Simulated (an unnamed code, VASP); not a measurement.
# Cross-check of Hf (Hafnium) between VASP and the unnamed code

Aim: how closely do two programs agree when they are given the same cell, functional and k mesh? The cell is taken from a series of runs on this material, whose earlier steps may have relaxed, scaled, displaced or heated it; both programs get it as it stands.

Program: the unnamed code. Level of theory: plane waves, with VASP 6.6.1 beside it; LDA. Results are calculated unless marked as measured.

## 1. The structure

It takes space group P6_3/mmc (No. 194, hexagonal). Conventional cell: a = 3.153 Å, b = 3.153 Å, c = 4.983 Å, α = 90.00°, β = 90.00°, γ = 120.00°. Nearest to Hf lie 12 Hf at 3.09 to 3.15 Å.

## 2. The unnamed code: zone-centre phonons, LDA

The unnamed code runs on its PAW soft_1 files.

Second derivatives magnify differences that forces hide, and they need a tight electronic threshold.

File input.yaml:

```yaml
crystal:
  lattice:
    - [3.1533571184, 0.0, 0.0]
    - [-1.5766785592, 2.7308873718, 0.0]
    - [0.0, 0.0, 4.9825025421]
  atoms:
    - { symbol: Hf, position: [0.3333333333, 0.6666666667, 0.25] }
    - { symbol: Hf, position: [0.6666666667, 0.3333333333, 0.75] }
kpoints:
  mp_grid: { grid: [15, 15, 8] }
hamiltonian:
  xc: lda
  pseudopotentials: { kind: paw, paw: { folder: soft_1 }, xc_functional: pbe }
scf:
  occupations: { method: methfessel_paxton, width: 0.2 }
  lower_state_search: "off"
output:
  eigenvalues: true
phonons:
  method: dfpt
  qmesh: [3, 3, 2]
  temperatures: { t_max: 1000, t_step: 50 }
  qpath:
    path:
      - [[0.0, 0.0, 0.0], [0.5, 0.0, 0.0], [0.33333333, 0.33333333, 0.0], [0.0, 0.0, 0.0], [0.0, 0.0, 0.5], [0.5, 0.0, 0.5], [0.33333333, 0.33333333, 0.5], [0.0, 0.0, 0.5]]
      - [[0.5, 0.0, 0.5], [0.5, 0.0, 0.0]]
      - [[0.33333333, 0.33333333, 0.0], [0.33333333, 0.33333333, 0.5]]
    npoints: 10
```

Command:

```
$ dft run input.yaml --threads 18 --pin off --max-ram 92160MiB --backend cuda --events-out ev --progress --plain --runs-dir out --max-vram 78GiB
```

Numbers of over 12 decimals in the logs are rounded to 6 here.

The log of the run:

```text
Engine: dft, aarch64-unknown-linux-gnu
Pseudopotentials: kind: paw
Pseudopotential: Hf, paw, valence charge 26, recommended cutoff 420 eV (normal), soft_1/Hf.paw
Functional definition: SPW92
  exchange = slater_x
  correlation = pw_c
[...]
Crystal: 2 atoms, lattice volume = 42.907 Å³
Basis set: ecut = 420 eV, 845 PW (Γ), exchange–correlation on 48×48×72 points (8 copies of the dense FFT grid, shifted against one another)
Bands: 32, of which v1, the nominal top of the filled ones, is band 26 counted from 1 (25 counted from 0)
Symmetry: 24 space group operations
k-points: 135 of 1800
Non-local potential: Hf, projectors of the file, l = 0: 3, l = 1: 2, l = 2: 2, l = 3: 3
PAW form: soft (Blöchl's): semilocal exchange-correlation on the pseudo side does not see the compensation charge
PAW frozen core: Hf, regenerated for the run's functional, and the local potential with it (the file was generated under x = pbe(κ = 0.804, μ = 0.219515), c = pbe(β = 0.066725))
PAW one-centre angular grid: Hf, 590 points (default); XC on 64 Gauss nodes
Initial density: superposition of atomic densities (chi_scale 0.1, normalization cell)
Initial wavefunctions: pseudopotential atomic-orbital guess
[...]
Functional: x = slater, c = lda
SCF iter   1: F=—  HF=-30955.197414 eV  |F-HF|=—  |Δ(HF+E_count)|=         —  Δρ=3.38e-2  dr2=5.85e-1  ethr=3.10e-3  ⟨swp⟩=4.6  Hψ=14908  notcnv=0
preconditioner: auto → Kerker (q_TF=auto, 2.817 Å⁻¹)  [metal: Δε(μ)=0.015 eV  Ē_g=16.961 eV  σ=0.200 eV  W_gap=0.06  n_scr=22 (ndim 8)  ℏωp=39.3 eV  f_vac=0.000  D(μ)=1.30/eV (n_scr^D=8)]
SCF iter   2: F=—  HF=-30955.064267 eV  |F-HF|=—  |Δ(HF+E_count)|=   1.33e-1  S|Δr|=    0.00e0  Δρ=2.12e-2  dr2=2.32e-1  ethr=1.13e-3  ⟨swp⟩=2.0  Hψ=6661  notcnv=0
SCF iter   3: F=—  HF=-30955.008004 eV  |F-HF|=—  |Δ(HF+E_count)|=   5.63e-2  S|Δr|=    0.00e0  Δρ=7.79e-3  dr2=3.03e-2  ethr=4.46e-4  ⟨swp⟩=2.0  Hψ=7095  notcnv=0
SCF iter   4: F=—  HF=-30954.970303 eV  |F-HF|=—  |Δ(HF+E_count)|=   3.77e-2  S|Δr|=    0.00e0  Δρ=3.10e-3  dr2=2.06e-3  ethr=5.83e-5  ⟨swp⟩=2.1  Hψ=7844  notcnv=0
SCF iter   5: F=—  HF=-30954.971255 eV  |F-HF|=—  |Δ(HF+E_count)|=   9.52e-4  S|Δr|=    0.00e0  Δρ=7.28e-4  dr2=2.24e-4  ethr=3.96e-6  ⟨swp⟩=2.8  Hψ=7767  notcnv=0
SCF iter   6: F=—  HF=-30954.971273 eV  |F-HF|=—  |Δ(HF+E_count)|=   1.89e-5  S|Δr|=    0.00e0  Δρ=1.42e-4  dr2=7.76e-6  ethr=4.32e-7  ⟨swp⟩=2.0  Hψ=7862  notcnv=0
[...]
SCF iter   9: F=—  HF=-30954.971597 eV  |F-HF|=—  |Δ(HF+E_count)|=   7.01e-9  S|Δr|=    0.00e0  Δρ=1.17e-6  dr2=4.56e-10  ethr=3.11e-11  ⟨swp⟩=2.5  Hψ=7808  notcnv=0
SCF iter  10: F=—  HF=-30954.971597 eV  |F-HF|=—  |Δ(HF+E_count)|=    0.00e0  S|Δr|=    0.00e0  Δρ=2.29e-7  dr2=1.86e-11  ethr=1.00e-12  ⟨swp⟩=2.5  Hψ=7568  notcnv=0
SCF iter  11: F=-30954.971597 eV  HF=-30954.971597 eV  |F-HF|=0.00e0  |Δ(HF+E_count)|=  7.28e-12  S|Δr|=    0.00e0  Δρ=6.58e-8  dr2=8.49e-13  ethr=1.00e-12  ⟨swp⟩=8.7  Hψ=29637  notcnv=0
the search or the solves at the SCF's close seem to have found levels that the self-consistency loop had missed (the run counts 1). By its estimate they hold under 1e-12 electrons; where the run keeps them, the occupations were computed again with them
SCF 1 converged in 11 iterations: F = -30954.971597 eV  dr2 = 8.49e-13
  greatest PAW one-centre occupation: 0.998 electrons in one spin orbital (limit 2), on the Hf atom at site 1 (counted from 0), in its partial waves of l = 3
[...]
NSCF: frozen V_eff on 135 k-points, pencils in batches of 32, up to order 128
[...]
NSCF: frozen V_eff on 135 k-points
[...]
DFPT response loops at q = (0, 0, 0) (fractional): preconditioner auto → Kerker (q_TF=auto, 2.817 Å⁻¹) (partly filled bands, converged f_vac=0.000); β = 1.00, the filter's whole step (`scf.mixing.beta` (0.50) is not read by the response loops under this deck's `scf.mixing.preconditioner`; to damp them name `kerker` or `kerker_dos`, under which they read `scf.mixing.beta`, and type it under 1.00, their step now; both keys bind the ground state too); Anderson in place of MSR1; while a model of the screening serves, it and β = 1 on shorter waves in the place of filter and β
[...]
NSCF: frozen V_eff on 135 k-points
[...]
DFPT response loops at q = (0, 0, -0.5) (fractional): mixed as the last ones told, above
[...]
DFPT response loops at q = (0, 0.333333, 0) (fractional): mixed as the last ones told, above
[...]
DFPT response loops at q = (0, 0.333333, -0.5) (fractional): mixed as the last ones told, above
[...]
DFPT response loops at q = (0.333333, 0.333333, 0) (fractional): mixed as the last ones told, above
[...]
DFPT response loops at q = (0.333333, 0.333333, -0.5) (fractional): mixed as the last ones told, above
SCF converged after 11 iterations
Stability not checked: this state was not tested for a lower state beside it, because cold or Methfessel-Paxton smearing, or corrected tetrahedra, fill the levels in a way that the test cannot read (fill_not_monotonic; see scf.lower_state_search)
Free energy (F): -30954.971597 eV
Harris-Foulkes:  -30954.971597 eV  (|F-HF|=0.00e0)
Internal energy: -30954.975455 eV  (E = F + TS)
E sigma→0 (E₀):  -30954.972561 eV
Entropy (-TS):   0.003858 eV (1.929 meV/atom)
Fermi energy:    18.690685 eV
--- Per-component energies (eV) ---
  E_band       = 11.309544
  E_kinetic    = 822.389794
  E_local      = -12432.517919  (includes V_loc(G=0)·N_el)
  E_nonlocal   = 142.878944
  E_hartree    = 6060.804885
  E_xc         = -529.978040
  E_vxc        = -511.398345  (∫ρ·V_xc dr)
  E_paw        = -14907.223072  (= ΣΔE_a)
  E_vpaw       = -131.652884  (= ΣTr[D̂ρ^β])
  E_aug_tail   = 0.000210  (compensation charges beyond the density's cutoff)
  E_ewald      = -10116.244431
  E_core_change = 4.914176  (= ΣΔE_core)
  E_smearing   = 0.003858  (= −TS)
  E_closure    = -0.000000  (closes the sum)
  Σ components = -30954.971597   (vs F -30954.971597, Δ=0.00e0)
--- Band table (eV; the first three rows and the last of 135) ---
  k-point 0: bands = [... 22 lower, 11.1817, 14.8268, 19.6048, 19.7864, 19.7864, 20.0960, 20.6483, 20.6483, ... 2 higher]
  k-point 1: bands = [... 22 lower, 11.3340, 14.7674, 19.3596, 19.6970, 19.6970, 19.9673, 20.5219, 20.5219, ... 2 higher]
  k-point 2: bands = [... 22 lower, 11.7733, 14.5260, 18.9018, 19.5695, 19.5695, 19.6243, 20.2261, 20.2261, ... 2 higher]
  k-point 134: bands = [... 22 lower, 16.8004, 16.8004, 17.1805, 17.1805, 18.5614, 18.5614, 21.2035, 21.2035, ... 2 higher]
--- Phonons (Γ-DFPT): 2 representative perturbations + reference (Σ response iterations 8) ---
  ASR residual: 1.883e-5 → 0.000e0 eV/Å²; symmetrization residual: 1.682e-10 eV/Å²
  ASR residual per site (eV/Å²): 1.88e-5 1.88e-5
  Γ frequencies (cm⁻¹): 0.00 0.00 0.00 74.70 74.70 101.56
--- Phonons (arbitrary-q DFPT): 6 irreducible q on the 3×3×2 mesh ---
  q = [0.0000, 0.0000, 0.0000] (star 1, of the zone-centre solve; hermiticity 3.06e-13, symmetrization 4.97e-11): -0.00 -0.00 0.00 74.70 74.70 101.56
  q = [0.0000, 0.0000, -0.5000] (star 1, 2 solved perturbations in 395 linear systems a pass and spin channel, the states on 135 of 1800 k-point pairs; hermiticity 1.93e-11, symmetrization 9.75e-12): 50.04 50.04 50.04 50.04 104.77 104.77
  q = [0.0000, 0.3333, 0.0000] (star 6, 3 solved perturbations in 1800 linear systems a pass and spin channel, the states on 600 of 1800 k-point pairs; hermiticity 6.78e-10, symmetrization 3.23e-13): 53.76 62.74 111.04 112.10 113.47 131.64
  q = [0.0000, 0.3333, -0.5000] (star 6, 3 solved perturbations in 1800 linear systems a pass and spin channel, the states on 600 of 1800 k-point pairs; hermiticity 2.35e-9, symmetrization 7.53e-13): 90.60 90.60 90.70 90.70 142.20 142.20
  q = [0.3333, 0.3333, 0.0000] (star 2, 2 solved perturbations in 675 linear systems a pass and spin channel, the states on 230 of 1800 k-point pairs; hermiticity 1.65e-10, symmetrization 3.32e-10): 99.73 99.73 108.27 108.27 110.03 154.24
  q = [0.3333, 0.3333, -0.5000] (star 2, 2 solved perturbations in 675 linear systems a pass and spin channel, the states on 230 of 1800 k-point pairs; hermiticity 6.60e-10, symmetrization 1.79e-10): 45.75 45.75 133.83 133.83 144.71 144.71
  sum rule: each row above includes the acoustic sum rule's correction from the zone centre's row sums; it moved no ω² by more than (0.17 cm⁻¹)²
  mesh force constants: q→R imaginary residual 0.00e0; ASR residual 1.883e-5 → 0.000e0 eV/Å²; symmetrization residual 4.441e-15 eV/Å²
  interpolated dispersion: 93 rows × 6 modes
  density of states and harmonic sums: on the 24×24×14 q-mesh, interpolated from the force constants of a 3×3×2 supercell (no non-analytic term)
  largest difference from the sums on the solved wave vectors: F 3.88e-2 eV, S 5.31e-5 and C_V 1.43e-5 eV/K
  zero-point energy: 0.037313 eV/cell   skipped modes (ω ≤ 0): 3   left out of the sums: 6.20e-5 of the cell's modes: C_V's classical limit lies that fraction below 3 k_B per atom; for a crystal, a wire or a layer, F and S can be off by more, and a phonons.interpolated_qmesh denser along its periods is the remedy for the sampling
```

Run time: 6 s. Hardware: 1 × NVIDIA GB200 (shared by up to 2 runs) with 18 threads of Arm Neoverse V2, shared host; peak memory 2.4 GiB.

[end of part 1 of 2]

[Lines on the potential files, build, host, timing and source positions are cut from VASP's logs without a mark.]

[Logs are printed without paths, hosts, clocks, repeated set-up lines and the standing remarks that a program may print on its own settings, such as how far it seeks lower states.]

[Hosts, paths, dates, database ids (printed as entryN), source tags and the programs' standing remarks are cut or masked in the printed files.]

[VASP runs that did not converge can be left out without a line of their own.]
